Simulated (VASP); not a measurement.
# SrC2 in VASP: further runs

One slab, SrC2, is run at these levels: PBEsol; tasks: single point.

Everything below comes from runs of VASP 6.6.1. Logs are shortened: lines on timing, memory, paths and dates and some standing lists are left out, and cuts for length are marked.

### Step 1. The slab as given

The cell holds a slab with vacuum, 6 atoms: a = 3.711 Å, b = 3.711 Å, c = 17.871 Å, α = 90.00°, β = 90.00°, γ = 85.43°.

### Step 2. Single point, PBEsol

INCAR reads:

```
SYSTEM = SrC2
PREC     = Accurate       ! precision mode
ENCUT    = 520            ! plane-wave cutoff, eV
EDIFF    = 1E-7           ! SCF threshold, eV
ISMEAR   = -1             ! smearing method
SIGMA    = 0.1            ! smearing width, eV
LREAL    = .FALSE.        ! projectors in reciprocal space
LASPH    = .TRUE.         ! aspherical terms in the spheres
NELM     = 100            ! most SCF steps
ALGO     = Normal         ! electronic algorithm
ISIF     = 2              ! what is computed and relaxed
LWAVE    = .FALSE.        ! write WAVECAR
LCHARG   = .FALSE.        ! write CHGCAR
LDIPOL   = .TRUE.       
IDIPOL   = 3            
DIPOL    = 0.5 0.5 0.508
GGA      = PS             ! functional
NBANDS   = 27             ! bands
```

KPOINTS reads:

```
regular mesh
0
G
  4 4 1
  0 0 0
```

POSCAR reads:

```
SrC2
1.0
    3.7107854931      0.0000000000      0.0000000000
    0.2953748205      3.6990110377      0.0000000000
    0.0000000000      0.0000000000     17.8711670195
Sr C
2 4
Direct
    0.0000000000      0.0000000000      0.3357363284
    0.0737301549      0.0737301544      0.5421550346
    0.6351736630      0.6351736627      0.4578449654
    0.4385564919      0.4385564917      0.4200463976
    0.7089038179      0.7089038170      0.6642636716
    0.5122866469      0.5122866461      0.6264651038
```

Potentials or basis: VASP PAW PBE potentials, release 64 (Sr_sv, C).

Launch:

```
$ cat potpaw_PBE.64/Sr_sv/POTCAR potpaw_PBE.64/C/POTCAR > POTCAR
$ mpirun -np 1 vasp_std > vasp.out
```

OUTCAR:

```text
SYSTEM = SrC2
   PREC = Accurate
   ENCUT = 520
   EDIFF = 1E-7
   ISMEAR = -1
   LREAL = .FALSE.
   LASPH = .TRUE.
   NELM = 100
   ISIF = 2
   GGA = PS

 ion  position               nearest neighbor table
   1  0.000  0.000  0.336-   4 2.83   4 2.95   4 2.95   3 2.95   3 3.41   3 3.41   4 3.41   2 3.71
                             2 5.03   2 5.03
   2  0.074  0.074  0.542-   3 2.83   6 2.83   6 2.95   3 2.95   3 2.95   4 2.95   6 2.95   5 2.95
                             5 3.41   4 3.41   6 3.41   4 3.41   3 3.41   5 3.41   1 3.71   1 5.03
   3  0.635  0.635  0.458-   4 1.27   2 2.83   2 2.95   2 2.95   1 2.95   1 3.41   1 3.41   2 3.41

   4  0.439  0.439  0.420-   3 1.27   1 2.83   1 2.95   1 2.95   2 2.95   2 3.41   2 3.41   1 3.41

   5  0.709  0.709  0.664-   6 1.27   2 2.95   2 3.41   2 3.41
   6  0.512  0.512  0.626-   5 1.27   2 2.83   2 2.95   2 2.95   2 3.41

  LATTYP: Found a base centered orthorhombic cell.
 ALAT       =     5.0346512014
 B/A-ratio  =     1.0830355109
 C/A-ratio  =     3.5496335902

  Lattice vectors:

 A1 = (  -0.2953748205,  -3.6990110377,   0.0000000000)
 A2 = (   3.7107854931,   0.0000000000,   0.0000000000)
 A3 = (   0.0000000000,   0.0000000000,  17.8711670195)

Analysis of symmetry for initial positions (statically):
=====================================================================
 Subroutine PRICEL returns:
 Original cell was already a primitive cell.

 Routine SETGRP: Setting up the symmetry group for a
 base centered orthorhombic supercell.

 Subroutine GETGRP returns: Found  2 space group operations
 (whereof  2 operations were pure point group operations)
 out of a pool of  8 trial point group operations.

The static configuration has the point symmetry C_1h.

Analysis of symmetry for dynamics (positions and initial velocities):
=====================================================================
 Subroutine PRICEL returns:
 Original cell was already a primitive cell.

 Routine SETGRP: Setting up the symmetry group for a
 base centered orthorhombic supercell.

 Subroutine GETGRP returns: Found  2 space group operations
 (whereof  2 operations were pure point group operations)
 out of a pool of  8 trial point group operations.

The dynamic configuration has the point symmetry C_1h.

 Subroutine INISYM returns: Found  2 space group operations
[... 91 lines left out ...]
   IBRION =     -1    ionic relax: 0-MD 1-quasi-New 2-CG
   NFREE  =      0    steps in history (QN), initial steepest desc. (CG)
   ISIF   =      2    stress and relaxation
   ISYM   =      2    0-nonsym 1-usesym 2-fastsym
   POTIM  = 0.5000    time-step for ionic-motion
   TEBEG  =    0.0;   TEEND  =   0.0 temperature during run
   PSTRESS=    0.0 pullay stress
   NELECT =      36.0000    total number of electrons
   NUPDOWN=      -1.0000    fix difference up-down
   EMIN   =  10.00;   EMAX   =-10.00  energy-range for DOS
   EFERMI =   0.00;   METHOD = LEGACY
   ISMEAR =    -1;   SIGMA  =   0.10  broadening in eV -4-tet -1-fermi 0-gaus
   EFERMI_NEDOS =   21; number of points for ismear=-14 and -15
   IALGO  =     38    algorithm
   IMIX   =      4    mixing-type and parameters
     AMIX     =   0.40;   BMIX     =  1.00
     AMIX_MAG =   1.60;   BMIX_MAG =  1.00
  volume/ion in A,a.u.               =      40.88       275.90
  Fermi-wavevector in a.u.,A,eV,Ry     =   0.863524  1.631823 10.145497  0.745673
  Thomas-Fermi vector in A             =   1.981486
   LORBIT       =      0    0 simple, 1 ext, 2 COOP (PROOUT), +10 PAW based schemes
   GGA     = PS    functional components
   LHFCALC =     F    Hartree Fock is set to
   AEXX    =    0.0000 exact exchange contribution
   IVDW    =     0    specifies the selected vdW correction
   LEPSILON=     F    determine dielectric tensor
   LRPA    =     F    only Hartree local field effects (RPA)
 non-spin polarized calculation
  energy-cutoff  :      520.00
  volume of cell :      245.30
 maximum number of plane-waves:      6692
   NGX = 13   NGY = 13   NGZ = 67

 number of electron      36.0000001 magnetization

 dipolmoment           0.000000      0.000000      0.312670 electrons x Angstroem

 Free energy of the ion-electron system (eV)
  ---------------------------------------------------
  ext. energy  EPLUGINS =         0.00000000
  ---------------------------------------------------
  free energy    TOTEN  =       -36.56996274 eV

  energy without entropy =      -36.45545142  energy(sigma->0) =      -36.51270708

 E-fermi :  -2.0767     XC(G=0):  -5.1249

 val. band max:       -2.2100211794   @ k =   0.2500   0.2500   0.0000
 cond. band min:      -2.0385172176   @ k =   0.2500   0.2500   0.0000
 fundamental gap:      0.1715039618
 Fermi energy:        -2.0767028028

 k-point     1 :       0.0000    0.0000    0.0000
  band No.  band energies     occupation
      1     -38.5971      2.00000
      2     -36.4813      2.00000
      3     -20.6552      2.00000
      4     -20.4532      2.00000
      5     -20.4166      2.00000
      6     -18.6201      2.00000
[... 199 lines left out ...]
     26       3.6754      0.00000
     27       3.9178      0.00000

------------------------ aborting loop because EDIFF is reached ----------------------------------------

 vacuum level on the upper side and lower side of the slab       (xc-potential included)         1.592        -2.643

  FORCE on cell =-STRESS in cart. coord.  units (eV):
  Direction    XX          YY          ZZ          XY          YZ          ZX
  --------------------------------------------------------------------------------------
  -------------------------------------------------------------------------------------
  Total       -1.1039845     -1.2732935     -4.0384504      1.0601376      0.5430158      0.5881000
  in kB       -7.2105630     -8.3163877    -26.3767291      6.9241815      3.5466529      3.8411152
  external PRESSURE =     -13.9678933 kB  Pullay stress =       0.0000000 kB

 VOLUME and BASIS-vectors are now :
 -----------------------------------------------------------------------------
  energy-cutoff  :      520.00
  volume of cell :      245.30
      direct lattice vectors                 reciprocal lattice vectors
     3.710785493  0.000000000  0.000000000     0.269484723 -0.021518995  0.000000000
     0.295374821  3.699011038  0.000000000     0.000000000  0.270342529  0.000000000
     0.000000000  0.000000000 17.871167019     0.000000000  0.000000000  0.055956055

 POSITION                                       TOTAL-FORCE (eV/Angst)
 -----------------------------------------------------------------------------------
      0.00000      0.00000      6.00000        -0.037839     -0.034938      1.111907
      0.29537      0.27273      9.68894         0.000821      0.000758      1.782507
      2.54461      2.34951      8.18222         0.303085      0.279847     -0.363683
      1.75693      1.62223      7.50672        -0.279178     -0.257774     -1.028700
      2.83998      2.62224     11.87117         0.409178      0.377807     -0.717921
      2.05230      1.89495     11.19566        -0.396066     -0.365700     -0.784109
 -----------------------------------------------------------------------------------
    total drift:                               -0.000160     -0.000144      0.000694

  FREE ENERGIE OF THE ION-ELECTRON SYSTEM (eV)
  ---------------------------------------------------
  free  energy   TOTEN  =       -36.5699627354 eV

  energy  without entropy=      -36.4554514160  energy(sigma->0) =      -36.51270708

 vacuum level on the upper side and lower side of the slab         5.239         0.882
```

OSZICAR:

```text
N       E                     dE             d eps       ncg     rms          rms(c)
DAV:   1     0.243542542265E+03    0.24354E+03   -0.15587E+04   386   0.108E+03
DAV:   2    -0.135106493597E+02   -0.25705E+03   -0.24849E+03   467   0.272E+02
DAV:   3    -0.438688585694E+02   -0.30358E+02   -0.30133E+02   556   0.774E+01
[... 23 lines left out ...]
DAV:  27    -0.365699572402E+02   -0.11046E-04   -0.83758E-06   465   0.884E-03    0.405E-03
DAV:  28    -0.365699592548E+02   -0.20146E-05   -0.61977E-07   444   0.240E-03    0.352E-03
DAV:  29    -0.365699609785E+02   -0.17237E-05   -0.41244E-07   353   0.159E-03    0.180E-03
DAV:  30    -0.365699627516E+02   -0.17731E-05   -0.30241E-07   366   0.174E-03    0.178E-03
DAV:  31    -0.365699627354E+02    0.16242E-07   -0.44511E-08   340   0.821E-04
   1 F= -.36569963E+02 E0= -.36512707E+02  d E =-.114511E+00
```

stdout:

```text
POSCAR found type information on POSCAR SrC
 POSCAR found :  2 types and       6 ions
 scaLAPACK will be used
 -----------------------------------------------------------------------------
|                                                                             |
|                                                                             |
|     You enforced a specific xc type in the INCAR file but a different       |
|     I HOPE YOU KNOW WHAT YOU ARE DOING!                                     |
|                                                                             |
 -----------------------------------------------------------------------------

 LDA part: xc-table for (Slater+PW92), standard interpolation
 POSCAR, INCAR and KPOINTS ok, starting setup
 FFT: planning ... GRIDC
 FFT: planning ... GRID_SOFT
 FFT: planning ... GRID
 WAVECAR not read
 entering main loop
```

Run time: 72 s. Hardware: 1 thread of Intel Xeon Platinum 8488C (Sapphire Rapids), shared host; peak memory 0.32 GiB.

What came out:

* Free energy: -36.5700 eV
* Largest force: 1.783 eV/Å
* Band gap on the k mesh: none (metal or under the smearing width)

Forces in eV/Å, atoms in the order of the input:
```
Sr  -0.038 -0.035  1.112
Sr   0.001  0.001  1.783
C    0.303  0.280 -0.364
C   -0.279 -0.258 -1.029
C    0.409  0.378 -0.718
C   -0.396 -0.366 -0.784
```

Caveat: the k mesh is coarse (spacing up to 0.42 Å⁻¹), so the values aren't converged; the PAW data sets were made with another functional, which shifts forces and pressure a little.

### Step 3. Single point, PBEsol

INCAR reads:

```
SYSTEM = SrC2
  PREC = Accurate
  ENCUT = 520
  EDIFF = 1E-6
  ISMEAR = -1
  SIGMA = 0.1
  LREAL = .False.
  LASPH = .True.
  NELM = 100
  ALGO = Normal
  ISIF = 2
  LWAVE = .False.
  LCHARG = .False.
  LDIPOL = .True.
  IDIPOL = 3
  DIPOL = 0.5 0.5 0.508
  GGA = PS
  NBANDS = 27
  EFIELD = -0.1
```

KPOINTS reads:

```
regular mesh
0
Gamma
  4 4 1
  0 0 0
```

POSCAR is that of step 2.

Potentials or basis: VASP PAW PBE potentials, release 64 (Sr_sv, C).

Launch:

```
$ cat potpaw_PBE.64/Sr_sv/POTCAR potpaw_PBE.64/C/POTCAR > POTCAR
$ mpirun -np 1 vasp_std > vasp.out
```

Wall time 70 s (1 thread of Intel Xeon Platinum 8488C (Sapphire Rapids), shared host); peak memory 0.32 GiB.

Results (log left out):

- Free energy: -36.5422 eV
- Largest force: 1.785 eV/Å
- Band gap on the k mesh: none (metal or under the smearing width)

Forces on the atoms (eV/Å):
```
Sr  -0.038 -0.035  1.114
Sr   0.001  0.001  1.785
C    0.301  0.278 -0.367
C   -0.277 -0.256 -1.029
C    0.414  0.382 -0.720
C   -0.401 -0.371 -0.784
```

Levels at points of the mesh, in eV from the Fermi level:
```tsv
k point	band 16	band 17	band 18	band 19	band 20	band 21
(0.00, 0.00, 0.00)	-0.97	-0.82	-0.60	-0.29	0.32	0.95
(0.50, 0.00, 0.00)	-1.62	-0.43	-0.36	0.37	0.67	2.32
(0.50, 0.50, 0.00)	-1.92	-1.05	0.11	1.24	2.14	2.52
```

Caveat: the k mesh is coarse (spacing up to 0.42 Å⁻¹), so the values aren't converged; the PAW data sets were made with another functional, which shifts forces and pressure a little.
